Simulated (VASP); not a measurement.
# Li2S (P1) in VASP: notebook

Runs on Li2S. Level: PBE. Tasks: single point.

All numbers are computed with VASP 6.6.1; they aren't measurements. Logs are shortened: lines on timing, memory, paths and dates and some standing lists are left out, and cuts for length are marked.

## Step 1: The cell of the first run

The typed cell holds 24 atoms: a = 8.048 Å, b = 8.048 Å, c = 8.048 Å, α = 60.00°, β = 60.00°, γ = 60.00°.

## Step 2: Single point, PBE

INCAR reads:

```
PREC = Accurate
ENCUT = 650
EDIFF = 1E-6
ISMEAR = -1
SIGMA = 0.19
LREAL = F
LASPH = T
NELM = 120
ALGO = Normal
ISIF = 2
LWAVE = F
LCHARG = T
GGA = PE
LELF = T
LVHAR = T
NBANDS = 66
GGA_COMPAT = F
```

KPOINTS reads:

```
Automatic mesh
0
Gamma
  2 2 2
```

POSCAR reads:

```
Li2S
1.0
    0.0000000000      5.6905887493      5.6905887493
    5.6905887493      0.0000000000      5.6905887493
    5.6905887493      5.6905887493      0.0000000000
Li S
16 8
Direct
    0.1006384445      0.0996598111      0.1809299609
    0.4068833827      0.3788808320      0.3317118989
    0.1190400554      0.1328521588      0.5955385548
    0.3598992284      0.3467777390      0.8851793236
    0.1602791100      0.5979171312      0.1438419707
    0.3658277890      0.9254589871      0.3678528870
    0.1212413215      0.6583785378      0.5803555037
    0.3871311207      0.8693766529      0.8747130076
    0.6224271611      0.1398732249      0.1328344102
    0.8927143084      0.3505150500      0.3567585165
    0.6068141017      0.1498274673      0.6202468067
    0.8766514714      0.3723331791      0.8754914859
    0.6191727526      0.6283547551      0.1238407010
    0.9088167724      0.8236960544      0.3893970550
    0.6277049102      0.6407286945      0.6073129956
    0.8604156293      0.8865955215      0.8556602339
   -0.0095233556     -0.0011690355      0.0057743586
   -0.0181337124      0.0146191376      0.5073532155
   -0.0049164509      0.5178226067     -0.0008910326
    0.0139855476      0.4899605512      0.5079070246
    0.4983104780     -0.0215830040      0.0069563980
    0.5150445989     -0.0067218001      0.4886536565
    0.5022748306      0.5002333898      0.0072272838
    0.4853575125      0.5076323606      0.5047198324
```

Potentials or basis: VASP PAW PBE potentials, release 64 (Li_sv, S).

On the command line:

```console
> cat potpaw_PBE.64/Li_sv/POTCAR potpaw_PBE.64/S/POTCAR > POTCAR
> mpirun -np 1 vasp_std > vasp.out
```

OUTCAR:

```text
PREC = Accurate
   ENCUT = 650
   EDIFF = 1E-6
   ISMEAR = -1
   LREAL = F
   LASPH = T
   NELM = 120
   ISIF = 2
   GGA = PE

 ion  position               nearest neighbor table
   1  0.101  0.100  0.181-  18 2.15  10 2.45  17 2.56  21 2.63
   2  0.407  0.379  0.332-  23 2.13   5 2.48   9 2.50  24 2.53  22 2.54  20 2.60
   3  0.119  0.133  0.596-  18 2.27  20 2.37   6 2.49  22 2.61  17 2.70
   4  0.360  0.347  0.885-  21 2.42  19 2.43  24 2.51
   5  0.160  0.598  0.144-  23 2.25  20 2.40   2 2.48  19 2.59  17 2.65
   6  0.366  0.925  0.368-  22 2.24  21 2.42   3 2.49  18 2.54
   7  0.121  0.658  0.580-  14 2.32  20 2.32  18 2.36  24 2.41
   8  0.387  0.869  0.875-  21 2.32  23 2.43  22 2.54  17 2.61
   9  0.622  0.140  0.133-  22 2.35  23 2.37  17 2.42   2 2.50
  10  0.893  0.351  0.357-  18 2.22  19 2.37   1 2.45  24 2.69
  11  0.607  0.150  0.620-  24 2.35  18 2.47  22 2.51  21 2.56
  12  0.877  0.372  0.875-  20 2.42  17 2.46  23 2.46  19 2.55
  13  0.619  0.628  0.124-  21 2.30  23 2.38  19 2.47  24 2.50
  14  0.909  0.824  0.389-  20 2.19   7 2.32  17 2.55  18 2.55  22 2.60
  15  0.628  0.641  0.607-  22 2.32  24 2.49  20 2.55  23 2.63
  16  0.860  0.887  0.856-  18 2.29  21 2.39  19 2.43  17 2.58
  17  0.990  0.999  0.006-   9 2.42  12 2.46  14 2.55   1 2.56  16 2.58   8 2.61   5 2.65   3 2.70

  18  0.982  0.015  0.507-   1 2.15  10 2.22   3 2.27  16 2.29   7 2.36  11 2.47   6 2.54  14 2.55

  19  0.995  0.518  0.999-  10 2.37   4 2.43  16 2.43  13 2.47  12 2.55   5 2.59
  20  0.014  0.490  0.508-  14 2.19   7 2.32   3 2.37   5 2.40  12 2.42  15 2.55   2 2.60
  21  0.498  0.978  0.007-  13 2.30   8 2.32  16 2.39   4 2.42   6 2.42  11 2.56   1 2.63
  22  0.515  0.993  0.489-   6 2.24  15 2.32   9 2.35  11 2.51   8 2.54   2 2.54  14 2.60   3 2.61

  23  0.502  0.500  0.007-   2 2.13   5 2.25   9 2.37  13 2.38   8 2.43  12 2.46  15 2.63
  24  0.485  0.508  0.505-  11 2.35   7 2.41  15 2.49  13 2.50   4 2.51   2 2.53  10 2.69

  LATTYP: Found a face centered cubic cell.
 ALAT       =    11.3811774986

  Lattice vectors:

 A1 = (   0.0000000000,   5.6905887493,   5.6905887493)
 A2 = (   5.6905887493,   0.0000000000,   5.6905887493)
 A3 = (   5.6905887493,   5.6905887493,   0.0000000000)

Analysis of symmetry for initial positions (statically):
=====================================================================
 Subroutine PRICEL returns:
 Original cell was already a primitive cell.

 Routine SETGRP: Setting up the symmetry group for a
 face centered cubic supercell.

 Subroutine GETGRP returns: Found  1 space group operations
 (whereof  1 operations were pure point group operations)
 out of a pool of 48 trial point group operations.

The static configuration has the point symmetry C_1 .

Analysis of symmetry for dynamics (positions and initial velocities):
=====================================================================
 Subroutine PRICEL returns:
 Original cell was already a primitive cell.

 Routine SETGRP: Setting up the symmetry group for a
 face centered cubic supercell.

 Subroutine GETGRP returns: Found  1 space group operations
 (whereof  1 operations were pure point group operations)
 out of a pool of 48 trial point group operations.

The dynamic configuration has the point symmetry C_1 .

 Subroutine INISYM returns: Found  1 space group operations
 (whereof  1 operations are pure point group operations),
 and found     1 'primitive' translations

----------------------------------------------------------------------------------------

                                     Primitive cell

  volume of cell :     368.5544

  direct lattice vectors                    reciprocal lattice vectors
     0.000000000  5.690588749  5.690588749    -0.087864371  0.087864371  0.087864371
     5.690588749  0.000000000  5.690588749     0.087864371 -0.087864371  0.087864371
     5.690588749  5.690588749  0.000000000     0.087864371  0.087864371 -0.087864371

  length of vectors
     8.047707787  8.047707787  8.047707787     0.152185554  0.152185554  0.152185554

[... 48 lines left out ...]
   TEBEG  =    0.0;   TEEND  =   0.0 temperature during run
   PSTRESS=    0.0 pullay stress
   NELECT =      96.0000    total number of electrons
   NUPDOWN=      -1.0000    fix difference up-down
   EMIN   =  10.00;   EMAX   =-10.00  energy-range for DOS
   EFERMI =   0.00;   METHOD = LEGACY
   ISMEAR =    -1;   SIGMA  =   0.19  broadening in eV -4-tet -1-fermi 0-gaus
   EFERMI_NEDOS =   21; number of points for ismear=-14 and -15
   IALGO  =     38    algorithm
   IMIX   =      4    mixing-type and parameters
     AMIX     =   0.40;   BMIX     =  1.00
     AMIX_MAG =   1.60;   BMIX_MAG =  1.00
  volume/ion in A,a.u.               =      15.36       103.63
  Fermi-wavevector in a.u.,A,eV,Ry     =   1.045518  1.975742 14.872626  1.093107
  Thomas-Fermi vector in A             =   2.180317
   LORBIT       =      0    0 simple, 1 ext, 2 COOP (PROOUT), +10 PAW based schemes
   GGA     = PE    functional components
   LHFCALC =     F    Hartree Fock is set to
   AEXX    =    0.0000 exact exchange contribution
   IVDW    =     0    specifies the selected vdW correction
   LEPSILON=     F    determine dielectric tensor
   LRPA    =     F    only Hartree local field effects (RPA)
 non-spin polarized calculation
  energy-cutoff  :      650.00
  volume of cell :      368.55
 maximum number of plane-waves:     13888
 NGX is ok and might be reduce to    70
   NGX = 33   NGY = 33   NGZ = 33

 number of electron      96.0000002 magnetization

 Free energy of the ion-electron system (eV)
  ---------------------------------------------------
  ext. energy  EPLUGINS =         0.00000000
  ---------------------------------------------------
  free energy    TOTEN  =       -93.84596134 eV

  energy without entropy =      -93.84344975  energy(sigma->0) =      -93.84470555

 E-fermi :   3.2061     XC(G=0):  -8.5059

 val. band max:        1.7822257274   @ k =   0.0000   0.0000   0.0000
 cond. band min:       4.3249527652   @ k =   0.0000   0.0000   0.0000
 fundamental gap:      2.5427270379
 Fermi energy:         3.2060928946

 k-point     1 :       0.0000    0.0000    0.0000
  band No.  band energies     occupation
      1     -42.9781      2.00000
      2     -42.9623      2.00000
      3     -42.9455      2.00000
      4     -42.9385      2.00000
      5     -42.8526      2.00000
      6     -42.8257      2.00000
[... 493 lines left out ...]
     59       8.1424      0.00000
     60       8.2554      0.00000
 [bands above 60 left out]

------------------------ aborting loop because EDIFF is reached ----------------------------------------

  FORCE on cell =-STRESS in cart. coord.  units (eV):
  Direction    XX          YY          ZZ          XY          YZ          ZX
  --------------------------------------------------------------------------------------
  -------------------------------------------------------------------------------------
  Total        4.3338071      4.0071229      4.0577856      0.5599030     -1.3988094      0.3567793
  in kB       18.8398988     17.4197392     17.6399796      2.4340068     -6.0808952      1.5509888
  external PRESSURE =      17.9665392 kB  Pullay stress =       0.0000000 kB

 VOLUME and BASIS-vectors are now :
 -----------------------------------------------------------------------------
  energy-cutoff  :      650.00
  volume of cell :      368.55
      direct lattice vectors                 reciprocal lattice vectors
     0.000000000  5.690588749  5.690588749    -0.087864371  0.087864371  0.087864371
     5.690588749  0.000000000  5.690588749     0.087864371 -0.087864371  0.087864371
     5.690588749  5.690588749  0.000000000     0.087864371  0.087864371 -0.087864371

 POSITION                                       TOTAL-FORCE (eV/Angst)
 -----------------------------------------------------------------------------------
      1.59672      1.60229      1.13981        -1.251044     -1.139721      0.759920
      4.04369      4.20304      4.47146         1.060179      1.038005     -0.795385
      4.14497      4.06637      1.43342         0.748210      0.953179      0.167768
      7.01056      7.08523      4.02141         0.218037     -0.267311      0.270536
      4.22105      1.73063      4.31458         0.184083     -1.165749     -0.276356
      7.35971      4.17508      7.34818        -0.863539      0.124578     -0.520842
[... 16 lines left out ...]
      2.88775      2.89937      5.70486        -1.040004     -0.610560      0.635511
      5.76088      5.63412      5.65070        -0.164676      0.090938      0.276834
 -----------------------------------------------------------------------------------
    total drift:                               -0.000213     -0.000573      0.000346

  FREE ENERGIE OF THE ION-ELECTRON SYSTEM (eV)
  ---------------------------------------------------
  free  energy   TOTEN  =       -93.8459613383 eV

  energy  without entropy=      -93.8434497543  energy(sigma->0) =      -93.84470555
```

Wall time 7.1 min (1 thread of Intel Xeon 6975P-C (Granite Rapids), shared host); peak memory 0.72 GiB.

What came out:

| Item | Value |
| --- | --- |
| Free energy | -93.8460 eV |
| Pressure | 1.8 GPa |
| Largest force | 1.855 eV/Å |
| Band gap on the k mesh | 2.54 eV |

Forces on the atoms (eV/Å):
```
Li  -1.251 -1.140  0.760
Li   1.060  1.038 -0.795
Li   0.748  0.953  0.168
Li   0.218 -0.267  0.271
Li   0.184 -1.166 -0.276
Li  -0.864  0.125 -0.521
Li   0.053  1.257 -0.129
Li   0.122 -0.533 -0.213
Li  -0.762  0.165  0.044
Li   1.070 -0.714  0.478
Li  -0.182 -0.008 -0.247
Li   0.002  0.356  0.143
Li   0.086  0.498  0.081
Li   0.500 -1.449  0.369
Li  -0.328  0.132 -0.492
Li   0.409  0.794 -0.180
S   -0.127  0.343  0.215
S   -0.382  0.335 -0.548
S   -0.414  0.244 -0.341
S   -0.532 -0.149 -0.422
S    0.826 -0.406  0.524
S    0.768  0.111  0.200
S   -1.040 -0.611  0.636
S   -0.165  0.091  0.277
```

Stress tensor (GPa, compression positive):
```
 1.88  0.24  0.16
 0.24  1.74 -0.61
 0.16 -0.61  1.76
```

Caveat: the k points lie up to 0.48 Å⁻¹ apart; the atoms stand as in a frame of molecular dynamics; forces of over 1 eV/Å act on the atoms, so gaps and moduli don't describe the material at rest.

## Step 3: Single point, PBE

INCAR reads:

```
SYSTEM = Li2S
PREC = Accurate
ENCUT = 650
EDIFF = 1E-6
ISMEAR = -1
SIGMA = 0.19
LREAL = .FALSE.
LASPH = .TRUE.
NELM = 120
ALGO = Normal
ISIF = 2
LWAVE = .FALSE.
LCHARG = .FALSE.
GGA = PE
NBANDS = 66
GGA_COMPAT = .FALSE.
```

KPOINTS reads:

```
Automatic mesh
0
G
  2 2 2
  0 0 0
```

POSCAR reads:

```
Li2S
1.0
    0.0000000000      5.6905887493      5.6905887493
    5.6905887493      0.0000000000      5.6905887493
    5.6905887493      5.6905887493      0.0000000000
Li S
16 8
Direct
    0.0902467254      0.0929996918      0.1972873194
    0.4369107679      0.3722316958      0.3236351424
    0.1197022892      0.1303996006      0.5826078190
    0.3344199667      0.3275668972      0.8928563851
    0.1831188381      0.5870909228      0.1447270285
    0.3606775310      0.9491591710      0.3649948347
    0.1290778569      0.6808831512      0.5484933348
    0.3717806879      0.8784665735      0.8866616834
    0.6210502385      0.1374726824      0.1444099260
    0.8934392774      0.3552497974      0.3354731090
    0.5914927520      0.1673144980      0.6151899486
    0.8927939136      0.3654787038      0.8787324511
    0.6118811521      0.6420664295      0.1320483755
    0.9308770557      0.8030141873      0.3764251107
    0.6331366856      0.6381612975      0.5859565059
    0.8420571598      0.8962555941      0.8507147877
   -0.0148047072     -0.0065939574      0.0083644245
   -0.0348937533      0.0259191107      0.5211654067
   -0.0097382718      0.5313187498     -0.0027569204
    0.0336373807      0.4784071772      0.5120785614
    0.4988072632     -0.0335993354      0.0058637167
    0.5222729371     -0.0113797540      0.4843879292
    0.5132925834      0.4998890493      0.0060865407
    0.4787052131      0.5128547552      0.5083091798
```

Potentials or basis: VASP PAW PBE potentials, release 64 (Li_sv, S).

On the command line:

```console
> cat potpaw_PBE.64/Li_sv/POTCAR potpaw_PBE.64/S/POTCAR > POTCAR
> mpirun -np 1 vasp_std > vasp.out
```

Wall time 6 min (1 thread of Intel Xeon 6975P-C (Granite Rapids), shared host); peak memory 0.72 GiB.

It converged, with:

- Free energy: -91.8337 eV
- Pressure: 3.3 GPa
- Largest force: 2.325 eV/Å
- Band gap on the k mesh: 2.46 eV

Forces on the atoms (eV/Å):
```
Li  -1.449 -1.174  0.620
Li   1.240  0.935 -0.984
Li   1.358  1.310  0.558
Li   0.301 -0.244  0.570
Li   0.199 -1.274 -0.579
Li  -1.253 -0.135 -0.708
Li   0.176  1.566 -0.193
Li  -0.452 -0.711 -0.444
Li  -1.014 -0.110  0.433
Li   1.337 -0.479  0.359
Li  -0.462  0.319 -0.379
Li   0.114  0.097  0.079
Li  -0.498  0.753 -0.331
Li   0.758 -1.935  0.208
Li  -0.051  0.475 -0.413
Li   0.421  1.208 -0.232
S   -0.001  0.635  0.414
S   -1.186 -0.345 -0.385
S   -0.566  0.378 -0.423
S   -0.626 -0.302 -0.479
S    1.970 -0.834  0.912
S    1.139  0.414  0.213
S   -1.213 -0.582  0.842
S   -0.242  0.035  0.343
```

Stress tensor (GPa, compression positive):
```
 3.14  0.61  0.37
 0.61  3.31 -0.45
 0.37 -0.45  3.41
```

Levels at points of the mesh, in eV from the valence-band top:
```csv
k point,band 44,band 45,band 46,band 47,band 48,band 49,band 50,band 51,band 52,band 53
"(0.00, 0.00, 0.00)",-0.62,-0.41,-0.33,-0.21,0.00,2.46,2.79,3.31,3.74,5.00
"(0.50, 0.00, 0.00)",-0.94,-0.76,-0.56,-0.48,-0.15,3.44,3.95,4.19,4.54,4.61
"(0.00, 0.50, 0.00)",-0.92,-0.62,-0.44,-0.37,-0.23,3.59,3.89,4.33,4.69,4.78
"(0.00, 0.00, 0.50)",-0.99,-0.79,-0.57,-0.44,-0.08,3.46,3.91,4.40,4.55,4.62
"(0.50, 0.50, 0.50)",-0.97,-0.77,-0.48,-0.44,-0.31,3.53,3.68,4.27,4.58,4.69
"(0.50, 0.50, 0.00)",-1.00,-0.89,-0.73,-0.58,-0.44,3.75,3.94,4.63,4.88,5.25
"(0.00, 0.50, 0.50)",-1.00,-0.89,-0.80,-0.61,-0.42,3.78,4.18,4.47,4.83,5.25
"(0.50, 0.00, 0.50)",-0.97,-0.92,-0.66,-0.44,-0.24,3.72,4.14,4.45,4.91,5.07
```

Caveat: the k points lie up to 0.48 Å⁻¹ apart; the atoms stand as in a frame of molecular dynamics; forces of over 1 eV/Å act on the atoms, so gaps and moduli don't describe the material at rest.

## Step 4: Single point, PBE

INCAR reads:

```
ALGO = Normal
EDIFF = 1E-6
ENCUT = 650
GGA = PE
GGA_COMPAT = F
ISIF = 2
ISMEAR = -1
LASPH = T
LCHARG = T
LELF = T
LREAL = F
LVHAR = T
LWAVE = F
NBANDS = 66
NELM = 120
PREC = Accurate
SIGMA = 0.19
```

KPOINTS reads:

```
k-points
0
Gamma
  2 2 2
```

POSCAR reads:

```
Li2S
1.0
    0.0000000000      5.6905887493      5.6905887493
    5.6905887493      0.0000000000      5.6905887493
    5.6905887493      5.6905887493      0.0000000000
Li S
16 8
Direct
    0.0946997795      0.1001828677      0.1750150193
    0.4522815852      0.3548814699      0.3553501385
    0.1262798160      0.1294265905      0.5885165222
    0.3220788008      0.3236350545      0.8798641442
    0.1908087279      0.5802851243      0.1595922742
    0.3540342816      0.9593342166      0.3529574159
    0.1509068811      0.6809783962      0.5416293701
    0.3501786173      0.8753070586      0.8823471035
    0.6241413949      0.1300361057      0.1485252295
    0.8731729209      0.3889195121      0.3145157872
    0.5623401446      0.1759449758      0.6145619819
    0.9198896161      0.3428345618      0.8792012075
    0.6067771108      0.6566102673      0.1484006378
    0.9207039431      0.8205276652      0.3371513185
    0.6299254186      0.6194544458      0.5768899572
    0.8343979348      0.9083291251      0.8589439011
   -0.0121967169     -0.0120984845      0.0065440505
   -0.0487011999      0.0325028759      0.5287861472
   -0.0166780634      0.5373802492     -0.0037567290
    0.0581388877      0.4657800127      0.5091463516
    0.4996258077     -0.0337204125      0.0048641716
    0.5268521645     -0.0157400234      0.4844660406
    0.5320872116      0.4934694148      0.0047322871
    0.4669450943      0.5163225862      0.5121769694
```

On the command line:

```console
> cat potpaw_PBE.64/Li_sv/POTCAR potpaw_PBE.64/S/POTCAR > POTCAR
> mpirun -np 1 vasp_std > vasp.out
```

Wall time 9.6 min (1 thread of Intel Xeon 6975P-C (Granite Rapids), shared host); peak memory 0.75 GiB.

The run converged. Its results:

```
Free energy            : -91.5349 eV
Pressure               : 3.2 GPa
Largest force          : 2.871 eV/Å
Band gap on the k mesh : 2.57 eV
```

Forces on the atoms (eV/Å):
```
Li  -0.407 -0.402  0.044
Li   0.024 -0.946 -0.357
Li   0.788  0.693  0.100
Li   0.693  0.006  0.624
Li  -0.531 -0.782 -0.278
Li  -0.683 -0.042 -0.494
Li   0.748 -0.048 -0.818
Li  -0.491  0.188  0.094
Li  -0.688 -0.519  0.635
Li   0.858  0.879 -0.654
Li  -0.732  1.379 -0.299
Li   0.502 -0.559  0.165
Li  -1.160  0.531 -0.755
Li   0.929 -0.072 -0.689
Li   0.679  0.969  0.185
Li   0.002  0.997 -0.082
S   -0.234  0.284  0.675
S   -1.532 -0.878  0.767
S   -0.902  0.262  0.111
S    0.246 -0.883 -0.038
S    2.077 -1.872  0.653
S    0.690  0.315 -0.363
S   -0.342 -0.161  0.048
S   -0.532  0.660  0.726
```

Stress tensor (GPa, compression positive):
```
 2.78  0.78 -0.03
 0.78  3.37 -0.46
-0.03 -0.46  3.46
```

Levels at points of the mesh, in eV from the valence-band top:
| k point | band 45 | band 46 | band 47 | band 48 | band 49 | band 50 | band 51 | band 52 |
| --- | --- | --- | --- | --- | --- | --- | --- | --- |
| (0.00, 0.00, 0.00) | -0.65 | -0.51 | -0.35 | 0.00 | 2.57 | 2.79 | 2.87 | 3.47 |
| (0.50, 0.00, 0.00) | -0.77 | -0.74 | -0.45 | -0.33 | 3.54 | 3.72 | 4.01 | 4.26 |
| (0.00, 0.50, 0.00) | -0.94 | -0.75 | -0.52 | -0.10 | 3.62 | 3.77 | 3.92 | 4.20 |
| (0.00, 0.00, 0.50) | -0.94 | -0.71 | -0.56 | -0.09 | 3.63 | 3.82 | 3.94 | 4.02 |
| (0.50, 0.50, 0.50) | -0.87 | -0.83 | -0.59 | -0.39 | 3.54 | 3.63 | 3.95 | 4.35 |
| (0.50, 0.50, 0.00) | -0.94 | -0.77 | -0.61 | -0.47 | 3.80 | 3.85 | 4.16 | 4.46 |
| (0.00, 0.50, 0.50) | -1.05 | -0.89 | -0.82 | -0.25 | 3.85 | 3.96 | 4.15 | 4.46 |
| (0.50, 0.00, 0.50) | -0.91 | -0.71 | -0.65 | -0.51 | 3.80 | 3.97 | 4.19 | 4.46 |

Caveat: the k points lie up to 0.48 Å⁻¹ apart; the atoms stand as in a frame of molecular dynamics; forces of over 1 eV/Å act on the atoms, so gaps and moduli don't describe the material at rest.

## Step 5: The runs side by side

| cell | gap on the mesh (eV) | pressure (GPa) | largest force (eV/Å) |
| --- | --- | --- | --- |
| as given, atomic positions A | 2.54 | 1.8 | 1.86 |
| as given, atomic positions B | 2.46 | 3.3 | 2.33 |
| as given, atomic positions C | 2.57 | 3.2 | 2.87 |

Alike in all rows: task single point; level PBE; potentials or basis VASP PAW PBE potentials, release 64 (Li_sv, S); no spin polarisation; k mesh 2 × 2 × 2; cutoff (eV) 650; smearing fermi-dirac 0.19 eV.

Caveats: all runs use coarse meshes; the atoms stand as in a frame of molecular dynamics; forces of over 1 eV/Å act on the atoms, so gaps and moduli don't describe the material at rest.

Absolute energies hang on the potentials; compare differences alone.
